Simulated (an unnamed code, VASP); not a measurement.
# ZrO2 in two plane-wave programs, part 2 of 2

Aim: how closely do two programs agree when they are given the same cell, functional and k mesh? The cell is taken from a series of runs on this material, whose earlier steps may have relaxed, scaled, displaced or heated it; both programs get it as it stands.

VASP 6.6.1 and the unnamed code.

So far: Set-up; the unnamed code: single point, PBEsol, spin-orbit coupling.

**3. VASP: single point, PBEsol, spin-orbit coupling**

Level of this step: PBEsol, spin-orbit coupling; plane waves and PAW (Zr_sv, O) (VASP).

The same cell, functional and mesh now go to VASP, with its own data sets.

Lines of VASP's logs that name or quote its potential files are left out.

Input file INCAR:

```
SYSTEM = ZrO2
PREC = Accurate
ENCUT = 520
EDIFF = 1E-06
NELM = 200
ISMEAR = 0
SIGMA = 0.01
LREAL = .FALSE.
ALGO = Normal
GGA = PS
LNONCOLLINEAR = .TRUE.
MAGMOM = 0 0 0 0 0 0 0 0 0 0 0 0 0 0 0 0 0 0 0 0 0 0 0 0 0 0 0 0 0 0 0 0 0 0 0 0
NBANDS = 120
GGA_COMPAT = .FALSE.
LASPH = .TRUE.
LSORBIT = .TRUE.
LMAXMIX = 4
LORBIT = 11
LWAVE = .FALSE.
LCHARG = .FALSE.
ISIF = 2
EFERMI = MIDGAP
```

Input file POSCAR:

```
ZrO2
1.0
    5.1462000000      0.0000000000      0.0000000000
    0.0000000000      5.2082000000      0.0000000000
   -0.8543355407      0.0000000000      5.2463940982
Zr O
4 8
Direct
    0.2754000000      0.0395000000      0.2083000000
    0.7246000000      0.5395000000      0.2917000000
    0.7246000000      0.9605000000      0.7917000000
    0.2754000000      0.4605000000      0.7083000000
    0.0700000000      0.3317000000      0.3447000000
    0.9300000000      0.8317000000      0.1553000000
    0.9300000000      0.6683000000      0.6553000000
    0.0700000000      0.1683000000      0.8447000000
    0.4496000000      0.7569000000      0.4792000000
    0.5504000000      0.2569000000      0.0208000000
    0.5504000000      0.2431000000      0.5208000000
    0.4496000000      0.7431000000      0.9792000000
```

Input file KPOINTS:

```
Automatic mesh
0
Gamma
4 4 4
0 0 0
```

Potentials, in the order of the species: Zr_sv and O (PBE family, release 64).

Launch:

```bash
$ export OMP_NUM_THREADS=3
$ mpirun -np 1 vasp_ncl
```

Numbers of over 12 decimals in the logs are rounded to 6 here.

Output:

```text
[banner, memory and clock lines left out]
running    1 mpi-ranks, on    1 nodes
 distrk:  each k-point on    1 cores,    1 groups
 distr:  one band on    1 cores,    1 groups
 Offloading initialized ...    1 GPUs detected
 POSCAR found type information on POSCAR ZrO
 POSCAR found :  2 types and      12 ions
|                                                                             |
|               ----> ADVICE to this user running VASP <----                  |
|                                                                             |
|     You enforced a specific xc type in the INCAR file but a different       |
|     [... a line on the potential file left out ...]
|     I HOPE YOU KNOW WHAT YOU ARE DOING!                                     |
|                                                                             |

 LDA part: xc-table for (Slater+PW92), standard interpolation
 POSCAR, INCAR and KPOINTS ok, starting setup
 FFT: planning ... GRIDC
 FFT: planning ... GRID_SOFT
 FFT: planning ... GRID
 WAVECAR not read
 entering main loop
       N       E                     dE             d eps       ncg     rms          rms(c)
DAV:   1     0.970632430494E+03    0.97063E+03   -0.53456E+04  7200   0.164E+03
DAV:   2    -0.494712814499E+02   -0.10201E+04   -0.97643E+03  8488   0.470E+02
DAV:   3    -0.135179342692E+03   -0.85708E+02   -0.85150E+02  9008   0.130E+02
DAV:   4    -0.141967790738E+03   -0.67884E+01   -0.67806E+01 11776   0.289E+01
DAV:   5    -0.142476572412E+03   -0.50878E+00   -0.50873E+00  9592   0.558E+00    0.549E+01
DAV:   6    -0.120578068509E+03    0.21899E+02   -0.11255E+02  8688   0.484E+01    0.238E+01
DAV:   7    -0.120588056657E+03   -0.99881E-02   -0.90068E+00  9752   0.119E+01    0.135E+01
DAV:   8    -0.120514996229E+03    0.73060E-01   -0.85743E-01  8592   0.426E+00    0.124E+00
DAV:   9    -0.120515854442E+03   -0.85821E-03   -0.13944E-01  9592   0.155E+00    0.843E-01
DAV:  10    -0.120516374960E+03   -0.52052E-03   -0.20271E-02  8552   0.741E-01    0.428E-01
DAV:  11    -0.120516963778E+03   -0.58882E-03   -0.32264E-03 10056   0.295E-01    0.137E-01
DAV:  12    -0.120517142457E+03   -0.17868E-03   -0.23861E-04  9536   0.758E-02    0.363E-02
DAV:  13    -0.120517154128E+03   -0.11670E-04   -0.11272E-04  9952   0.488E-02    0.201E-02
DAV:  14    -0.120517151205E+03    0.29227E-05   -0.42005E-05  9464   0.340E-02    0.124E-02
DAV:  15    -0.120517151956E+03   -0.75057E-06   -0.13436E-05  7752   0.172E-02    0.768E-03
DAV:  16    -0.120517151723E+03    0.23325E-06   -0.95621E-07  5232   0.503E-03
   1 F= -.12051715E+03 E0= -.12051715E+03  d E =0.000000E+00  mag=     0.0000    -0.0000     0.0000
```

Parts of OUTCAR (step 3):

```text
ion  position               nearest neighbor table
   1  0.275  0.039  0.208-   5 2.05   6 2.06   9 2.15   8 2.16  10 2.18  12 2.24  11 2.27   3 3.33
                             4 3.45   4 3.45   2 3.46   2 3.46   3 3.47   3 3.58
   2  0.725  0.539  0.292-   6 2.05   5 2.06  10 2.15   7 2.16   9 2.18  11 2.24  12 2.27   4 3.33
                             3 3.45   3 3.45   1 3.46   1 3.46   4 3.47   4 3.58
   3  0.725  0.961  0.792-   7 2.05   8 2.06  11 2.15   6 2.16  12 2.18  10 2.24   9 2.27   1 3.33
                             2 3.45   2 3.45   4 3.46   4 3.46   1 3.47   1 3.58
   4  0.275  0.461  0.708-   8 2.05   7 2.06  12 2.15   5 2.16  11 2.18   9 2.24  10 2.27   2 3.33
                             1 3.45   1 3.45   3 3.46   3 3.46   2 3.47   2 3.58
   5  0.070  0.332  0.345-   1 2.05   2 2.06   4 2.16
   6  0.930  0.832  0.155-   2 2.05   1 2.06   3 2.16
   7  0.930  0.668  0.655-   3 2.05   4 2.06   2 2.16
   8  0.070  0.168  0.845-   4 2.05   3 2.06   1 2.16
   9  0.450  0.757  0.479-   1 2.15   2 2.18   4 2.24   3 2.27
  10  0.550  0.257  0.021-   2 2.15   1 2.18   3 2.24   4 2.27
  11  0.550  0.243  0.521-   3 2.15   4 2.18   2 2.24   1 2.27
  12  0.450  0.743  0.979-   4 2.15   3 2.18   1 2.24   2 2.27

  LATTYP: Found a simple monoclinic cell.
 ALAT       =     5.1462000000
 B/A-ratio  =     1.0120477245
 C/A-ratio  =     1.0328980607
 COS(beta)  =    -0.1607253392

 Subroutine GETGRP returns: Found  4 space group operations
 (whereof  2 operations were pure point group operations)

The static configuration has the point symmetry S_2 .
 The point group associated with its full space group is C_2h.

 Found     30 irreducible k-points:

   k-points           NKPTS =     30   k-points in BZ     NKDIM =     30   number of bands    NBANDS=    120

   dimension x,y,z NGX =    40 NGY =   40 NGZ =   40
   dimension x,y,z NGXF=    80 NGYF=   80 NGZF=   80

   ENCUT  =  520.0 eV  38.22 Ry    6.18 a.u.   9.57  9.68  9.88*2*pi/ulx,y,z

   NELECT =      96.0000    total number of electrons

 k-points in reciprocal lattice and weights: Automatic mesh
   0.00000000  0.00000000  0.00000000       0.016
   0.25000000  0.00000000  0.00000000       0.031
   0.50000000  0.00000000  0.00000000       0.016
   0.00000000  0.25000000  0.00000000       0.031
   0.25000000  0.25000000  0.00000000       0.063
   0.50000000  0.25000000  0.00000000       0.031
   0.00000000  0.50000000  0.00000000       0.016
   0.25000000  0.50000000  0.00000000       0.031
   0.50000000  0.50000000  0.00000000       0.016
[...]
0.25000000  0.50000000  0.50000000       0.031
   0.50000000  0.50000000  0.50000000       0.016

 average (electrostatic) potential at core
       1 -76.3167       2 -76.3167       3 -76.3167       4 -76.3167       5 -67.4704
       6 -67.4704       7 -67.4704       8 -67.4704       9 -67.8038      10 -67.8038
      11 -67.8038      12 -67.8038

 E-fermi :   7.5631

 k-point     1 :       0.0000    0.0000    0.0000
  band No.  band energies     occupation
    ...
     92       5.2713      1.00000
     93       5.5689      1.00000
     94       5.5689      1.00000
     95       5.7505      1.00000
     96       5.7505      1.00000
     97       9.7301      0.00000
     98       9.7301      0.00000
     99      10.0899      0.00000
    100      10.0899      0.00000
    101      10.3913      0.00000
    ...

 k-point     2 :       0.2500    0.0000    0.0000
  band No.  band energies     occupation
    ...
     92       5.2044      1.00000
     93       5.2573      1.00000
     94       5.2573      1.00000
     95       5.7131      1.00000
     96       5.7131      1.00000
     97       9.7001      0.00000
     98       9.7001      0.00000
     99       9.9754      0.00000
    100       9.9754      0.00000
    101      10.2900      0.00000
    ...

 k-point     3 :       0.5000    0.0000    0.0000
  band No.  band energies     occupation
    ...
     92       5.1986      1.00000
     93       5.3289      1.00000
     94       5.3289      1.00000
     95       5.6721      1.00000
     96       5.6721      1.00000
     97       9.3756      0.00000
     98       9.3756      0.00000
     99      10.2826      0.00000
    100      10.2826      0.00000
    101      10.3384      0.00000
    ...

  Total       -0.7017289     -0.8342684     -1.0572883      0.0000000      0.0000000     -0.3114349
  in kB       -7.9954837     -9.5056358    -12.0467187      0.0000000      0.0000000     -3.5484825
  external PRESSURE =      -9.8492794 kB  Pullay stress =       0.0000000 kB

  energy-cutoff  :      520.00
  volume of cell :      140.62
      direct lattice vectors                 reciprocal lattice vectors
     5.146200000  0.000000000  0.000000000     0.194318138 -0.000000000  0.031643237
     0.000000000  5.208200000  0.000000000     0.000000000  0.192004915 -0.000000000
    -0.854335541  0.000000000  5.246394098     0.000000000  0.000000000  0.190607107

 POSITION                                       TOTAL-FORCE (eV/Angst)
 -----------------------------------------------------------------------------------
      1.23931      0.20572      1.09282         0.205106      0.117301      0.112844
      3.47973      2.80982      1.53037        -0.205106      0.117301     -0.112844
      3.05256      5.00248      4.15357        -0.205106     -0.117301     -0.112844
      0.81214      2.39838      3.71602         0.205106     -0.117301      0.112844
      0.06574      1.72756      1.80843        -0.101749      0.077266      0.009936
      4.65329      4.33166      0.81477         0.101749      0.077266     -0.009936
      4.22612      3.48064      3.43796         0.101749     -0.077266     -0.009936
     -0.36142      0.87654      4.43163        -0.101749     -0.077266      0.009936
      1.90433      3.94209      2.51407        -0.004391      0.030604     -0.015077
      2.81470      1.33799      0.10912         0.004391      0.030604      0.015077
      2.38753      1.26611      2.73232         0.004391     -0.030604      0.015077
      1.47717      3.87021      5.13727        -0.004391     -0.030604     -0.015077
 -----------------------------------------------------------------------------------
    total drift:                                0.000000     -0.000000     -0.000000

  FREE ENERGIE OF THE ION-ELECTRON SYSTEM (eV)
  ---------------------------------------------------
  free  energy   TOTEN  =      -120.5171517226 eV

  energy  without entropy=     -120.5171517226  energy(sigma->0) =     -120.51715172

 Spin-Orbit-Coupling matrix elements
 Ion:    1  E_soc:     -0.1337157
 Ion:    2  E_soc:     -0.1337157
 Ion:    3  E_soc:     -0.1337157
 Ion:    4  E_soc:     -0.1337157
 Ion:    5  E_soc:     -0.0002883
 Ion:    6  E_soc:     -0.0002883
 Ion:    7  E_soc:     -0.0002883
 Ion:    8  E_soc:     -0.0002883
 Ion:    9  E_soc:     -0.0002879
 Ion:   10  E_soc:     -0.0002879
 Ion:   11  E_soc:     -0.0002879
 Ion:   12  E_soc:     -0.0002879

 total charge
# of ion       s       p       d       tot
------------------------------------------
    1        2.185   6.062   1.412   9.659
    2        2.185   6.062   1.412   9.659
    3        2.185   6.062   1.412   9.659
    4        2.185   6.062   1.412   9.659
    5        1.562   3.515   0.000   5.077
    6        1.562   3.515   0.000   5.077
    7        1.562   3.515   0.000   5.077
    8        1.562   3.515   0.000   5.077
    9        1.556   3.508   0.000   5.064
   10        1.556   3.508   0.000   5.064
   11        1.556   3.508   0.000   5.064
   12        1.556   3.508   0.000   5.064
--------------------------------------------------
tot         21.211  52.339   5.649  79.199

 magnetization (x)
# of ion       s       p       d       tot
------------------------------------------
    1       -0.000  -0.000   0.000   0.000
    2        0.000   0.000  -0.000  -0.000
    3       -0.000  -0.000   0.000   0.000
    4        0.000   0.000  -0.000  -0.000
    5        0.000   0.000   0.000   0.000
    6       -0.000  -0.000   0.000  -0.000
    7        0.000   0.000   0.000   0.000
    8       -0.000  -0.000   0.000  -0.000
    9       -0.000  -0.000   0.000  -0.000
   10        0.000   0.000   0.000   0.000
   11       -0.000  -0.000   0.000  -0.000
   12        0.000   0.000   0.000   0.000
--------------------------------------------------
tot         -0.000   0.000   0.000  -0.000

 magnetization (y)
# of ion       s       p       d       tot
------------------------------------------
    1        0.000   0.000   0.000   0.000
    2        0.000   0.000   0.000   0.000
    3        0.000   0.000   0.000   0.000
    4        0.000   0.000   0.000   0.000
    5       -0.000  -0.000   0.000  -0.000
    6       -0.000  -0.000   0.000  -0.000
    7       -0.000  -0.000   0.000  -0.000
    8       -0.000  -0.000   0.000  -0.000
    9        0.000  -0.000   0.000  -0.000
   10        0.000  -0.000   0.000  -0.000
   11        0.000  -0.000   0.000  -0.000
   12        0.000  -0.000   0.000  -0.000
--------------------------------------------------
tot          0.000  -0.000   0.000   0.000

 magnetization (z)
# of ion       s       p       d       tot
------------------------------------------
    1        0.000  -0.000   0.000   0.000
    2       -0.000   0.000  -0.000  -0.000
    3        0.000  -0.000   0.000   0.000
    4       -0.000   0.000  -0.000  -0.000
    5       -0.000   0.000   0.000   0.000
    6        0.000  -0.000   0.000  -0.000
    7       -0.000   0.000   0.000   0.000
    8        0.000  -0.000   0.000  -0.000
    9        0.000   0.000   0.000   0.000
   10       -0.000  -0.000   0.000  -0.000
   11        0.000   0.000   0.000   0.000
   12       -0.000  -0.000   0.000  -0.000
--------------------------------------------------
tot          0.000  -0.000   0.000  -0.000

[... 3 further parts left out ...]
```

The gap is read on the k-mesh alone, so it is an upper bound where the band edges lie off the mesh. The PAW data sets were made with PBE, which is usual practice but a small mismatch for other functionals.

**4. Side by side**

Known differences besides the potentials themselves: spin-orbit coupling enters by fully relativistic files in the unnamed code and inside the spheres in VASP; fixed occupations in the unnamed code, narrow Gaussian smearing in VASP; the cutoff is 420 eV in the unnamed code and 520 eV in VASP; the unnamed code makes its cores anew for this functional, VASP keeps those of its PBE data sets. Total energies have different zeros and are not compared.

Compared:

```csv
quantity,unnamed code,VASP,difference
gap on the k mesh (eV),3.637,3.625,+0.012
```

A gap on the mesh is an upper bound, since the band edges may lie between its points.

**5. Summary of results**

```
difference in gap on the k mesh (single point, PBEsol, spin-orbit coupling) : 0.012 eV
```

In words: The difference in gap on the k mesh is 0.012 eV (single point, PBEsol, spin-orbit coupling), within the 0.08 eV picked in this series as the mark of a large difference. How closely two codes agree says nothing of how well the functional describes the real material.

[Lines on the potential files, build, host, timing and source positions are cut from VASP's logs without a mark.]

[Logs are printed without paths, hosts, clocks, repeated set-up lines and the standing remarks that a program may print on its own settings, such as how far it seeks lower states.]

[Hosts, paths, dates, database ids (printed as entryN), source tags and the programs' standing remarks are cut or masked in the printed files.]

[VASP runs that did not converge can be left out without a line of their own.]
